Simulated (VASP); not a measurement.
# Sr2NiWO6: the band gap up a ladder of functionals

Wanted: bands and gap of Sr2NiWO6 from one functional after another. The levels: LDA, PBEsol, r2SCAN, TB-mBJ, AM05, LAK, HSE06, PBEsol + SOC and TB-mBJ + SOC. The start is a cell from a database of measured crystal structures.

Main program and level: VASP 6.6.1; LDA, spin-polarised from a ferromagnetic start (one magnetic atom a cell); plane waves and PAW (Sr_sv, Ni, W, O), in the first sound run; inputs show where later runs differ.

## 1. Starting point

The structure is tetragonal, space group I4/m (No. 87). Conventional cell: a = 5.557 Å, b = 5.557 Å, c = 7.913 Å, α = 90.00°, β = 90.00°, γ = 90.00°. Nearest to Sr lie 12 O at 2.62 to 2.97 Å. Ni has 6 O at 2.02 to 2.04 Å nearest. Nearest to W lie 6 O at 1.92 to 1.94 Å. Nearest to O lie 1 W at 1.92 Å and 1 Ni at 2.04 Å and 4 Sr at 2.62 to 2.97 Å. Nearest to O lie 1 W at 1.94 Å and 1 Ni at 2.02 Å and 4 Sr at 2.78 Å. Farther neighbours and most contacts between anions are not listed.

Coordinates:

```
Sr Ni W O
1.0
    -2.77855    2.77855    3.95655
     2.77855   -2.77855    3.95655
     2.77855    2.77855   -3.95655
Sr Ni W O
2 1 1 6
Direct
  0.75000 0.25000 0.50000
  0.25000 0.75000 0.50000
  0.00000 0.00000 0.00000
  0.50000 0.50000 0.00000
  0.22700 0.28900 0.51600
  0.28900 0.77300 0.06200
  0.77300 0.71100 0.48400
  0.71100 0.22700 0.93800
  0.25500 0.25500 0.00000
  0.74500 0.74500 0.00000
```

## 2. Bands with LDA, k 4×4×4

The mesh alone shows little of the dispersion and can miss band extrema, so KPOINTS_OPT adds a path through the symmetry points after the self-consistent cycle. LDA, the lowest rung, knows the local density alone.

File INCAR:

```
SYSTEM = Sr2NiWO6
PREC = Accurate
ENCUT = 520
EDIFF = 1E-06
NELM = 100
ISMEAR = 0
SIGMA = 0.02
LREAL = .FALSE.
ALGO = Normal
GGA = CA
NBANDS = 66
ISPIN = 2
MAGMOM = 0 0 1 0 0 0 0 0 0 0
LASPH = .TRUE.
LMAXMIX = 4
LORBIT = 11
LWAVE = .FALSE.
LCHARG = .FALSE.
KPAR = 8
```

File POSCAR:

```
Sr2NiWO6
1.0
   -2.7785500000      2.7785500000      3.9565500000
    2.7785500000     -2.7785500000      3.9565500000
    2.7785500000      2.7785500000     -3.9565500000
Sr Ni W O
2 1 1 6
Direct
    0.7500000000      0.2500000000      0.5000000000
    0.2500000000      0.7500000000      0.5000000000
    0.0000000000      0.0000000000      0.0000000000
    0.5000000000      0.5000000000      0.0000000000
    0.2270000000      0.2890000000      0.5160000000
    0.2890000000      0.7730000000      0.0620000000
    0.7730000000      0.7110000000      0.4840000000
    0.7110000000      0.2270000000      0.9380000000
    0.2550000000      0.2550000000      0.0000000000
    0.7450000000      0.7450000000      0.0000000000
```

File KPOINTS:

```
Automatic mesh
0
Gamma
4 4 4
0 0 0
```

File KPOINTS_OPT:

```
Line mode
12
Line-mode
Reciprocal
  0.00000000   0.00000000   0.00000000 GAMMA
  0.00000000   0.00000000   0.50000000 X

  0.00000000   0.00000000   0.50000000 X
 -0.24658867   0.24658867   0.50000000 Y

 -0.24658867   0.24658867   0.50000000 Y
 -0.37329434   0.37329434   0.37329434 S

 -0.37329434   0.37329434   0.37329434 S
  0.00000000   0.00000000   0.00000000 GAMMA

  0.00000000   0.00000000   0.00000000 GAMMA
  0.50000000   0.50000000  -0.50000000 Z

  0.50000000   0.50000000  -0.50000000 Z
  0.37329434   0.62670566  -0.37329434 S1

  0.37329434   0.62670566  -0.37329434 S1
  0.00000000   0.50000000   0.00000000 N

  0.00000000   0.50000000   0.00000000 N
  0.25000000   0.25000000   0.25000000 P

  0.25000000   0.25000000   0.25000000 P
  0.50000000   0.50000000  -0.24658867 Y1

  0.50000000   0.50000000  -0.24658867 Y1
  0.50000000   0.50000000  -0.50000000 Z

  0.00000000   0.00000000   0.50000000 X
  0.25000000   0.25000000   0.25000000 P
```

The projector-augmented-wave data sets are Sr_sv, Ni, W and O (PBE family, release 64).

Command:

```console
> mpirun -np 8 vasp_std
```

The log of the run:

```text
[banner, memory and clock lines left out]
running    8 mpi-ranks, on    1 nodes
 distrk:  each k-point on    1 cores,    8 groups
 distr:  one band on    1 cores,    1 groups

 POSCAR found type information on POSCAR SrNiW O
 POSCAR found :  4 types and      10 ions
|                                                                             |
|           W    W    AA    RRRRR   N    N  II  N    N   GGGG   !!!           |
|           W    W   A  A   R    R  NN   N  II  NN   N  G    G  !!!           |
|           W    W  A    A  R    R  N N  N  II  N N  N  G       !!!           |
|           W WW W  AAAAAA  RRRRR   N  N N  II  N  N N  G  GGG   !            |
|           WW  WW  A    A  R   R   N   NN  II  N   NN  G    G                |
|           W    W  A    A  R    R  N    N  II  N    N   GGGG   !!!           |
|                                                                             |
|     For optimal performance we recommend to set                             |
|       NCORE = 2 up to number-of-cores-per-socket                            |
|     NCORE specifies how many cores store one orbital (NPAR=cpu/NCORE).      |
|     This setting can greatly improve the performance of VASP for DFT.       |
|     The default, NCORE=1 might be grossly inefficient on modern             |
|     multi-core architectures or massively parallel machines. Do your        |
|     Unfortunately you need to use the default for GW and RPA                |
|     calculations (for HF NCORE is supported but not extensively tested      |
|     yet).                                                                   |
|                                                                             |

|                                                                             |
|               ----> ADVICE to this user running VASP <----                  |
|                                                                             |
|     You enforced a specific xc type in the INCAR file but a different       |
|     [... a line on the potential file left out ...]
|     I HOPE YOU KNOW WHAT YOU ARE DOING!                                     |
|                                                                             |

 LDA part: xc-table for (Slater(with rela. corr.)+CA(PZ))
 , standard interpolation
 POSCAR, INCAR and KPOINTS ok, starting setup
 FFT: planning ... GRIDC
 FFT: planning ... GRID_SOFT
 FFT: planning ... GRID
 WAVECAR not read
 entering main loop
       N       E                     dE             d eps       ncg     rms          rms(c)
DAV:   1     0.591802145635E+03    0.59180E+03   -0.32737E+04  3696   0.111E+03
DAV:   2    -0.312981348808E+02   -0.62310E+03   -0.56922E+03  3954   0.321E+02
DAV:   3    -0.944808453989E+02   -0.63183E+02   -0.60234E+02  4508   0.105E+02
DAV:   4    -0.976421479388E+02   -0.31613E+01   -0.31270E+01  5478   0.188E+01
DAV:   5    -0.977084058637E+02   -0.66258E-01   -0.66204E-01  4928   0.264E+00    0.647E+01
DAV:   6    -0.865347035131E+02    0.11174E+02   -0.60813E+01  5188   0.491E+01    0.403E+01
DAV:   7    -0.867882083991E+02   -0.25350E+00   -0.24754E+01  4662   0.838E+01    0.444E+01
DAV:   8    -0.845056016990E+02    0.22826E+01   -0.20153E+02  5264   0.332E+01    0.246E+01
DAV:   9    -0.837341352832E+02    0.77147E+00   -0.19244E+00  4996   0.103E+01    0.964E+00
DAV:  10    -0.833005043964E+02    0.43363E+00   -0.15145E-01  5384   0.420E+00    0.521E+00
DAV:  11    -0.830073051327E+02    0.29320E+00   -0.11459E-01  5208   0.509E+00    0.369E+00
DAV:  12    -0.829732675620E+02    0.34038E-01   -0.49440E-02  5424   0.115E+00    0.316E+00
DAV:  13    -0.829014098786E+02    0.71858E-01   -0.51053E-02  5268   0.274E+00    0.269E+00
DAV:  14    -0.829052706972E+02   -0.38608E-02   -0.25531E-02  5452   0.107E+00    0.163E+00
DAV:  15    -0.829048568868E+02    0.41381E-03   -0.57396E-03  5034   0.499E-01    0.109E+00
DAV:  16    -0.829034492093E+02    0.14077E-02   -0.18677E-03  5204   0.394E-01    0.641E-01
DAV:  17    -0.829023353191E+02    0.11139E-02   -0.25382E-03  5310   0.447E-01    0.373E-01
DAV:  18    -0.829023662691E+02   -0.30950E-04   -0.16598E-03  5492   0.342E-01    0.199E-01
DAV:  19    -0.829024462757E+02   -0.80007E-04   -0.34274E-04  5418   0.984E-02    0.140E-01
DAV:  20    -0.829022833855E+02    0.16289E-03   -0.13571E-04  5372   0.109E-01    0.104E-01
DAV:  21    -0.829022396748E+02    0.43711E-04   -0.36086E-05  5444   0.501E-02    0.715E-02
DAV:  22    -0.829022192620E+02    0.20413E-04   -0.17654E-05  5190   0.390E-02    0.455E-02
DAV:  23    -0.829022078682E+02    0.11394E-04   -0.10343E-05  4044   0.314E-02    0.315E-02
DAV:  24    -0.829022043642E+02    0.35040E-05   -0.19178E-05  4492   0.473E-02    0.771E-03
DAV:  25    -0.829022049038E+02   -0.53961E-06   -0.47430E-06  3578   0.832E-03
   1 F= -.82902205E+02 E0= -.82902205E+02  d E =-.941391E-13  mag=     2.0003
 Start KPOINTS_OPT (optional k-point list driver)
k-point batch [1-14\132]
       N       E                     dE             ncg
DAV:   1     0.366002390902E+04   -0.12105E+05     3696
DAV:   2    -0.448260597834E+04   -0.81426E+04     3928
DAV:   3    -0.536083456566E+04   -0.87823E+03     4682
DAV:   4    -0.539647790039E+04   -0.35643E+02     5112
DAV:   5    -0.539723263232E+04   -0.75473E+00     4976
DAV:   6    -0.539724550698E+04   -0.12875E-01     4982
DAV:   7    -0.539724571481E+04   -0.20783E-03     5040
DAV:   8    -0.539724571770E+04   -0.28909E-05     3990
DAV:   9    -0.539724571778E+04   -0.78153E-07     2984
[...]
k-point batch [127-132\132]
       N       E                     dE             ncg
DAV:   1     0.164861398789E+05   -0.10002E+05     1584
DAV:   2     0.129451021461E+05   -0.35410E+04     1696
DAV:   3     0.125662407349E+05   -0.37886E+03     2028
DAV:   4     0.125505254914E+05   -0.15715E+02     2192
DAV:   5     0.125501745991E+05   -0.35089E+00     2176
DAV:   6     0.125501682985E+05   -0.63007E-02     2158
DAV:   7     0.125501682269E+05   -0.71564E-04     2176
DAV:   8     0.125501682258E+05   -0.10702E-05     1696
DAV:   9     0.125501682258E+05   -0.29497E-07     1272
```

Elapsed: 2.8 min, on 8 MPI ranks of Intel Xeon 6975P-C (Granite Rapids), shared host; peak memory 4 GiB.

The logs omit lines about the potential files and the build; timing stands in the text.

OUTCAR, selected parts (step 2):

```text
ion  position               nearest neighbor table
   1  0.750  0.250  0.500-   6 2.62   5 2.62   7 2.62   8 2.62   9 2.78  10 2.78   9 2.78  10 2.78
                             8 2.97   6 2.97   5 2.97   7 2.97   4 3.41   3 3.41   3 3.41   4 3.41
   2  0.250  0.750  0.500-   8 2.62   7 2.62   5 2.62   6 2.62   9 2.78  10 2.78   9 2.78  10 2.78
                             6 2.97   8 2.97   7 2.97   5 2.97   4 3.41   3 3.41   4 3.41   3 3.41
   3  0.000  0.000  0.000-   9 2.02  10 2.02   6 2.04   8 2.04   5 2.04   7 2.04   1 3.41   1 3.41
                             2 3.41   1 3.41   2 3.41   2 3.41   1 3.41   2 3.41
   4  0.500  0.500  0.000-   6 1.92   8 1.92   7 1.92   5 1.92   9 1.94  10 1.94   1 3.41   2 3.41
                             2 3.41   1 3.41   1 3.41   2 3.41   2 3.41   1 3.41
   5  0.227  0.289  0.516-   4 1.92   3 2.04   1 2.62   2 2.62   1 2.97   2 2.97
   6  0.289  0.773  0.062-   4 1.92   3 2.04   1 2.62   2 2.62   2 2.97   1 2.97
   7  0.773  0.711  0.484-   4 1.92   3 2.04   2 2.62   1 2.62   2 2.97   1 2.97
   8  0.711  0.227  0.938-   4 1.92   3 2.04   2 2.62   1 2.62   1 2.97   2 2.97
   9  0.255  0.255  0.000-   4 1.94   3 2.02   1 2.78   2 2.78   2 2.78   1 2.78
  10  0.745  0.745  0.000-   4 1.94   3 2.02   2 2.78   1 2.78   1 2.78   2 2.78

  LATTYP: Found a body centered tetragonal cell.
 ALAT       =     5.5571000000
 C/A-ratio  =     1.4239621385

 Subroutine GETGRP returns: Found  8 space group operations
 (whereof  8 operations were pure point group operations)

The static configuration has the point symmetry C_4h.

 Found     14 irreducible k-points:

   k-points           NKPTS =     14   k-points in BZ     NKDIM =     14   number of bands    NBANDS=     66

   dimension x,y,z NGX =    42 NGY =   42 NGZ =   42
   dimension x,y,z NGXF=    84 NGYF=   84 NGZF=   84

   ENCUT  =  520.0 eV  38.22 Ry    6.18 a.u.  10.37 10.37 10.37*2*pi/ulx,y,z

   NELECT =      72.0000    total number of electrons

 k-points in reciprocal lattice and weights: Automatic mesh
   0.00000000  0.00000000  0.00000000       0.016
   0.25000000  0.00000000  0.00000000       0.125
   0.50000000  0.00000000  0.00000000       0.062
   0.25000000  0.25000000  0.00000000       0.125
   0.50000000  0.25000000  0.00000000       0.125
  -0.25000000  0.50000000  0.00000000       0.125
  -0.25000000  0.25000000  0.00000000       0.062
   0.50000000  0.50000000  0.00000000       0.031
   0.25000000  0.25000000  0.25000000       0.031
[...]
-0.25000000 -0.25000000  0.25000000       0.031
   0.50000000  0.50000000  0.50000000       0.016

 average (electrostatic) potential at core
       1 -35.1051       2 -35.1051       3 -86.6501       4 -42.8131       5 -70.3947
       6 -70.3947       7 -70.3947       8 -70.3947       9 -70.3644      10 -70.3644

 E-fermi :   4.3404

 spin component 1
 k-point     1 :       0.0000    0.0000    0.0000
  band No.  band energies     occupation
    ...
     33       2.2864      1.00000
     34       2.7865      1.00000
     35       2.7947      1.00000
     36       2.7947      1.00000
     37       3.0680      1.00000
     38       6.1456      0.00000
     39       6.1456      0.00000
     40       6.2904      0.00000
     41       8.1838      0.00000
     42       8.4436      0.00000
    ...

 k-point     2 :       0.2500    0.0000    0.0000
  band No.  band energies     occupation
    ...
     33       2.6008      1.00000
     34       2.6896      1.00000
     35       2.6940      1.00000
     36       3.6195      1.00000
     37       3.7416      1.00000
     38       6.1370      0.00000
     39       6.1946      0.00000
     40       6.3183      0.00000
     41       8.8840      0.00000
     42       9.2119      0.00000
    ...

 k-point     3 :       0.5000    0.0000    0.0000
  band No.  band energies     occupation
    ...
     33       2.7202      1.00000
     34       2.8283      1.00000
     35       2.8891      1.00000
     36       4.1493      1.00000
     37       4.2465      1.00000
     38       6.0790      0.00000
     39       6.1806      0.00000
     40       6.3369      0.00000
     41      10.1069      0.00000
     42      10.1088      0.00000
    ...

 k-point     4 :       0.2500    0.2500    0.0000
  band No.  band energies     occupation
    ...
     33       2.8051      1.00000
     34       2.9078      1.00000
     35       2.9456      1.00000
     36       3.4006      1.00000
     37       4.2164      1.00000
     38       6.1618      0.00000
     39       6.3184      0.00000
     40       6.4518      0.00000
     41       9.6856      0.00000
     42      10.1502      0.00000
    ...

 k-point     5 :       0.5000    0.2500    0.0000
  band No.  band energies     occupation
    ...
     33       2.6209      1.00000
     34       3.0053      1.00000
     35       3.0978      1.00000
     36       3.6503      1.00000
     37       3.7697      1.00000
     38       6.0603      0.00000
     39       6.5237      0.00000
     40       6.5717      0.00000
     41       9.9243      0.00000
     42      10.1423      0.00000
    ...

 k-point     6 :      -0.2500    0.5000    0.0000
  band No.  band energies     occupation
    ...
     33       2.6187      1.00000
     34       3.0361      1.00000
     35       3.0806      1.00000
     36       3.6872      1.00000
     37       3.7330      1.00000
     38       6.0760      0.00000
     39       6.4736      0.00000
     40       6.5825      0.00000
     41       9.9881      0.00000
     42      10.1130      0.00000
    ...

  Total       -4.7264210     -4.7264210     -5.6031926     -0.0000001      0.0000000      0.0000000
  in kB      -61.9769081    -61.9769081    -73.4738927     -0.0000007      0.0000000      0.0000000
  external PRESSURE =     -65.8092363 kB  Pullay stress =       0.0000000 kB

  energy-cutoff  :      520.00
  volume of cell :      122.18
      direct lattice vectors                 reciprocal lattice vectors
    -2.778550000  2.778550000  3.956550000     0.000000000  0.179949974  0.126372724
     2.778550000 -2.778550000  3.956550000     0.179949974  0.000000000  0.126372724
     2.778550000  2.778550000 -3.956550000     0.179949974  0.179949974  0.000000000

 POSITION                                       TOTAL-FORCE (eV/Angst)
 -----------------------------------------------------------------------------------
     -0.00000      2.77855      1.97828        -0.000000      0.000000     -0.000000
      2.77855     -0.00000      1.97828        -0.000000      0.000000     -0.000000
      0.00000      0.00000      0.00000        -0.000000      0.000000     -0.000000
      0.00000      0.00000      3.95655        -0.000000      0.000000     -0.000000
      1.60600      1.26146      0.00000        -0.175227     -0.292747     -0.000000
      1.51709     -1.17255      3.95655         0.292747     -0.175227     -0.000000
      1.17255      1.51709      3.95655         0.175227      0.292747      0.000000
      1.26146      3.95110     -0.00000        -0.292747      0.175227     -0.000000
      0.00000      0.00000      2.01784        -0.000000      0.000000      0.153810
      0.00000      0.00000      5.89526        -0.000000      0.000000     -0.153810
 -----------------------------------------------------------------------------------
    total drift:                               -0.000000      0.000000     -0.000000

  FREE ENERGIE OF THE ION-ELECTRON SYSTEM (eV)
  ---------------------------------------------------
  free  energy   TOTEN  =       -82.9022049038 eV

  energy  without entropy=      -82.9022049038  energy(sigma->0) =      -82.90220490

 total charge
# of ion       s       p       d       tot
------------------------------------------
    1        1.994   5.729   0.207   7.930
    2        1.994   5.729   0.207   7.930
    3        0.349   0.474   8.215   9.038
    4        0.707   1.124   4.230   6.061
    5        1.549   3.456   0.000   5.004
    6        1.549   3.456   0.000   5.004
    7        1.549   3.456   0.000   5.004
    8        1.549   3.456   0.000   5.004
    9        1.547   3.450   0.000   4.996
   10        1.547   3.450   0.000   4.996
--------------------------------------------------
tot         14.333  33.777  12.858  60.968

 magnetization (x)
# of ion       s       p       d       tot
------------------------------------------
    1       -0.000  -0.001  -0.002  -0.003
    2       -0.000  -0.001  -0.002  -0.003
    3        0.003   0.004   1.531   1.538
    4        0.014   0.034   0.023   0.072
    5        0.008   0.059   0.000   0.067
    6        0.008   0.059   0.000   0.067
    7        0.008   0.059   0.000   0.067
    8        0.008   0.059   0.000   0.067
    9        0.008   0.055   0.000   0.063
   10        0.008   0.055   0.000   0.063
--------------------------------------------------
tot          0.064   0.384   1.550   1.997

[... 6 further parts left out ...]
```

The cell holds one magnetic atom, so no antiferromagnetic order fits into it. Experiment finds antiferromagnetic order in this phase (below 56 K, arxiv:2303.14370), so this ferromagnetic run describes another state. Spin-orbit coupling is off here; with elements this heavy it splits and shifts levels by tenths of an eV or more. The valence top and the conduction bottom belong to opposite spins. The PAW data sets were made with PBE, though LDA sets exist; this is a small mismatch. At this level the cell is under a tension of 6.6 GPa, so at these settings it is away from equilibrium. The data set W keeps the semicore shell frozen, which is cheaper and a little less accurate.

Numbers from this step:

| Item | Value |
| --- | --- |
| SCF cycles | 25 |
| electrons | 72 |
| bands | 66 |
| irreducible k-points | 14 |
| symmetry operations | 8 |
| free energy (TOTEN) | -82.9022 eV |
| Fermi energy | 4.340 eV |
| pressure | -6.581 GPa |
| moment of the cell, from the last line of the log | 2.000 μB |
| metallic | no |
| least gap on mesh and path | 0.3554 eV |
| least direct gap on mesh and path | 0.5579 eV |
| valence top at k | 0, 0.5, 0 |
| conduction bottom at k | 0.5, 0.5, 0.5 |
| least direct gap at k | 0.5, 0.5, -0.5 |

(Part 1 of 6 ends here.)

[Lines on the potential files, build, host, timing and source positions are cut from VASP's logs without a mark.]

[Logs are printed without paths, hosts, clocks, repeated set-up lines and the standing remarks that a program may print on its own settings, such as how far it seeks lower states.]

[Hosts, paths, dates, database ids (printed as entryN), source tags and the programs' standing remarks are cut or masked in the printed files.]

[A measured line is paired with the nearest computed mode of its activity, which favours agreement.]

[In band tables of VASP the shares of atoms and orbitals are scaled to a sum of 1 inside the atoms' spheres.]
